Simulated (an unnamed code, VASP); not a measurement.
# Al37N36 (start site: Al_i (6-fold void)): VASP beside the unnamed code, part 3 of 3

One calculation is typed for both programs; each brings its own data sets. How far apart do they land? The structure shown is the start of the unnamed-code relaxation below; VASP solves that cell, so the two are compared at the walk's first step.

VASP 6.6.1 and the unnamed code.

So far. Step 6 (VASP: single point, LDA, start cell, pair 2): The run ends at a pressure of 5.79 GPa, with forces up to 17 eV/Å.

### 9. VASP: single point, LDA, start cell, pair 3

Level of this step: LDA, spin-polarised from a ferromagnetic start; plane waves and PAW (Al, N) (VASP).

The same cell, functional (in two slightly different forms) and mesh now go to VASP, with its own data sets.

INCAR reads:

```
SYSTEM = Al37N36
PREC = Accurate
ENCUT = 520
EDIFF = 1E-06
NELM = 200
ISMEAR = 0
SIGMA = 0.01
LREAL = Auto
ALGO = Normal
GGA = PW92
NELECT = 289
NBANDS = 200
ISPIN = 2
MAGMOM = 0 0 -0 0 0 0 0 0 0 0 -0 0 0 0 -0 0 0 0 0 0.01 0 0 0 0 0 0 0 0 0 0 0 0.01 0 0 0 0.01 0.08 0 -0 0 -0 0 -0 0 0 0 0 0 0.01 0 0 0 0.01 0 0.02 0.06 -0 0 0 0.06 0.01 0 -0 0 0 0 0.02 0 -0 0 0.02 0.06 -0
LORBIT = 11
LWAVE = .FALSE.
LCHARG = .FALSE.
ISIF = 2
ISYM = 0
NUPDOWN = 1
LASPH = .TRUE.
GGA_COMPAT = .FALSE.
NCORE = 2
```

POSCAR reads:

```
Al37N36
1.0
    9.2665478325      0.0000000854      0.0000000000
   -4.6332739902      8.0250657856      0.0000000000
    0.0000000000      0.0000000000      9.8860872122
Al N
37 36
Direct
    0.2168662882      0.1111539775      0.2499183901
    0.1100562505      0.2261732226      0.5021898850
    0.2252439010      0.1111685567      0.7537101221
    0.1059623507      0.2174307398      0.0014494903
    0.2176993848      0.4431844020      0.2528516031
    0.1126390799      0.5514334846      0.4977511218
    0.2227868385      0.4500441588      0.7502280569
    0.1096108147      0.5524917937      0.0039058717
    0.2187865386      0.7780424670      0.2457141989
    0.1101573441      0.8834146884      0.5012452241
    0.2175879474      0.7785486310      0.7512484809
    0.1139917331      0.8940979653      0.0022648786
    0.5566240677      0.1165954246      0.2513183372
    0.4419161898      0.2187514731      0.5036359576
    0.5589180412      0.1125296635      0.7537528084
    0.4417081434      0.2160065735      0.9995202134
    0.5542471555      0.4388742780      0.2477080110
    0.4417728335      0.5577818403      0.5026209959
    0.5577023428      0.4442270067      0.7540932869
    0.4424222792      0.5505245789      0.0024494815
    0.5552757736      0.7797116086      0.2541657732
    0.4427348110      0.8920817789      0.4964593064
    0.5513657587      0.7739808145      0.7528883612
    0.4484762643      0.8893527047      0.0030730851
    0.8844245566      0.1051195027      0.2493324150
    0.7743140770      0.2195858552      0.4953844625
    0.8906759183      0.1112573962      0.7447078750
    0.7721441065      0.2187833696      0.0015818986
    0.8930412617      0.4465478564      0.2532726999
    0.7759703795      0.5595612614      0.4980016759
    0.8932169147      0.4496678308      0.7517410924
    0.7836332083      0.5591036950      0.0011296469
    0.8905513811      0.7752604265      0.2532312275
    0.7779236378      0.8935192714      0.4967971549
    0.8896380865      0.7830654716      0.7475015991
    0.7725663847      0.8886021778      0.9977820131
    0.7699402739      0.7131023081      0.0947763235
    0.2212867791      0.1068006175      0.4370297275
    0.1136716453      0.2276871043      0.1929215228
    0.2193862015      0.1083531281      0.9448225369
    0.1097466144      0.2261317277      0.6880836527
    0.2263143819      0.4505252763      0.4409901416
    0.1145383743      0.5540527778      0.1934559102
    0.2245463768      0.4502122571      0.9423372260
    0.1156984859      0.5597962821      0.6933931345
    0.2244668860      0.7838366873      0.4414188249
    0.1121465546      0.8887319034      0.1855508616
    0.2234789229      0.7824657328      0.9436695024
    0.1148646103      0.8950235652      0.6911038567
    0.5598424850      0.1168428991      0.4419663620
    0.4503911636      0.2236822737      0.1899828476
    0.5546494646      0.1157919421      0.9418695992
    0.4418131454      0.2251964047      0.6926997358
    0.5554205887      0.4488537601      0.4376766973
    0.4382448063      0.5524927871      0.1899968066
    0.5509804247      0.4410590576      0.9372226647
    0.4407537791      0.5513643228      0.6870673760
    0.5574259594      0.7735839329      0.4408992058
    0.4411455971      0.8901107048      0.1871564513
    0.5511549904      0.7725058110      0.9383696301
    0.4435751596      0.8831112606      0.6905148471
    0.8849924789      0.1063723273      0.4434531990
    0.7735760693      0.2233510580      0.1883111043
    0.8949334722      0.1153691382      0.9409010664
    0.7804558703      0.2280196801      0.6923389257
    0.8914043010      0.4505825897      0.4411931542
    0.7800620146      0.5588167192      0.1862322232
    0.8850384344      0.4453121033      0.9375050817
    0.7771831180      0.5548425462      0.6854784764
    0.8916652128      0.7747753215      0.4386103326
    0.7739856031      0.8912679503      0.1902839778
    0.8858740290      0.7738405005      0.9442930049
    0.7832407762      0.8905961800      0.6882637037
```

KPOINTS reads:

```
Points of the shifted mesh
1
Reciprocal
 0.2500000000  0.2500000000  0.2500000000 1
```

PAW data sets: Al and N (LDA family, release 64).

Launch:

```sh
$ mpirun -np 8 vasp_std
```

Numbers of over 12 decimals in the logs are rounded to 6 here.

Log:

```text
[... set-up lines as in an earlier step ...]
 entering main loop
       N       E                     dE             d eps       ncg     rms          rms(c)
DAV:   1     0.113513825898E+04    0.11351E+04   -0.13507E+05   800   0.131E+03
DAV:   2    -0.562563941885E+03   -0.16977E+04   -0.16250E+04   992   0.261E+02
DAV:   3    -0.684745009108E+03   -0.12218E+03   -0.12113E+03   976   0.719E+01
DAV:   4    -0.686422571472E+03   -0.16776E+01   -0.16720E+01   968   0.907E+00
DAV:   5    -0.686453870807E+03   -0.31299E-01   -0.31265E-01   960   0.117E+00BRMIX: very serious problems
 the old and the new charge density differ
 old charge density:   291.00000 new  289.00000
    0.525E+01
DAV:   6    -0.597968846795E+03    0.88485E+02   -0.35459E+02   920   0.345E+01    0.192E+01
DAV:   7    -0.596774328024E+03    0.11945E+01   -0.12465E+01   928   0.672E+00    0.120E+01
DAV:   8    -0.595732584558E+03    0.10417E+01   -0.13352E+00   960   0.293E+00    0.263E+00
DAV:   9    -0.595633949704E+03    0.98635E-01   -0.17333E-01   984   0.964E-01    0.110E+00
[...]
DAV:  14    -0.595633298475E+03    0.13080E-05   -0.76096E-05   952   0.215E-02    0.187E-02
DAV:  15    -0.595633296462E+03    0.20133E-05   -0.21389E-05   952   0.102E-02    0.959E-03
DAV:  16    -0.595633295880E+03    0.58131E-06   -0.14899E-06   688   0.503E-03
   1 F= -.59563330E+03 E0= -.59563330E+03  d E =-.147654E-11  mag=     1.0000
```

Hardware: 8 MPI ranks of AMD EPYC 7R43 (Zen 3), shared host.

OUTCAR, selected parts (step 9):

```text
  FREE ENERGIE OF THE ION-ELECTRON SYSTEM (eV)
  ---------------------------------------------------
  free  energy   TOTEN  =      -595.6332958803 eV

  energy  without entropy=     -595.6332958803  energy(sigma->0) =     -595.63329588

 magnetization (x)
# of ion       s       p       d       tot
------------------------------------------
    1       -0.000  -0.000   0.000  -0.000
    2       -0.000   0.000   0.000   0.000
    3       -0.000  -0.000   0.000  -0.000
    4       -0.000   0.000   0.000   0.000
    5        0.002   0.004   0.000   0.006
    6       -0.000   0.000   0.000   0.000
    7        0.000  -0.000   0.000  -0.000
    8        0.000   0.000   0.000   0.000
    9        0.000   0.000   0.000   0.001
   10        0.000   0.000   0.000   0.000
   11        0.000  -0.000   0.000  -0.000
   12        0.001   0.002   0.000   0.004
   13        0.000   0.000   0.000   0.000
[...]
--------------------------------------------------
tot          0.122   0.404   0.000   0.526
```

The run ends at a pressure of 2.98 GPa, with forces up to 18 eV/Å.

### 10. Comparison

What differs besides the data sets and the points named for the pairs above, as far as they apply: VASP starts from the moments at which the unnamed code ended. Total energies have different zeros and are not compared.

Forces on 9 of the 73 atoms, those with the largest forces and the largest differences (eV/Å; atoms numbered as in POSCAR):

```csv
atom,"unnamed code x, y, z","VASP x, y, z"
Al21,"-2.502, -1.403, 0.155","-2.502, -1.398, 0.136"
Al25,"0.158, 3.143, 0.873","0.151, 3.150, 0.875"
Al32,"6.098, -13.660, -10.443","6.056, -13.649, -10.425"
Al33,"6.725, 4.818, 12.510","6.729, 4.837, 12.505"
Al36,"-5.735, 8.576, -7.078","-5.737, 8.620, -7.096"
Al37,"-10.153, 0.326, 2.882","-10.256, 0.275, 2.848"
N67,"0.661, 0.573, 0.824","0.737, 0.455, 0.922"
N71,"2.552, -2.438, -0.963","2.545, -2.404, -0.932"
N72,"0.718, 1.581, 0.074","0.779, 1.646, -0.047"
```

The forces differ by 23 meV/Å r.m.s., which is 1.1 % of the r.m.s. force of 2.134 eV/Å (both taken over all components). Moments aren't recorded for both runs of this pair, so they may hold unlike magnetic states. The cell carries a charge of +2 e against a uniform background, so its pressure also hangs on how the neutralising background is counted, and in a defect's cell a gap may be the spacing between its levels.

### 11. Results

| Item | Value |
| --- | --- |
| r.m.s. force difference (single point, LDA, start cell, pair 1) | 0.96 % of the r.m.s. force |
| r.m.s. force difference (single point, LDA, start cell, pair 2) | 1.2 % of the r.m.s. force |
| r.m.s. force difference (single point, LDA, start cell, pair 3) | 1.1 % of the r.m.s. force |

**Reading.** The r.m.s. force difference is 1.2 % of the r.m.s. force (single point, LDA, start cell, pair 2), within the 3 % picked in this series as the mark of a large difference. Pairs 1 and 2 hold one cell, so they aren't independent. 5 further pairs of this series are not shown here. Such differences can come from data sets, numerical settings and the points named under the comparisons, not from the functional's error against experiment.

[Lines on the potential files, build, host, timing and source positions are cut from VASP's logs without a mark.]

[Logs are printed without paths, hosts, clocks, repeated set-up lines and the standing remarks that a program may print on its own settings, such as how far it seeks lower states.]

[Hosts, paths, dates, database ids (printed as entryN), source tags and the programs' standing remarks are cut or masked in the printed files.]

[VASP runs that did not converge can be left out without a line of their own.]
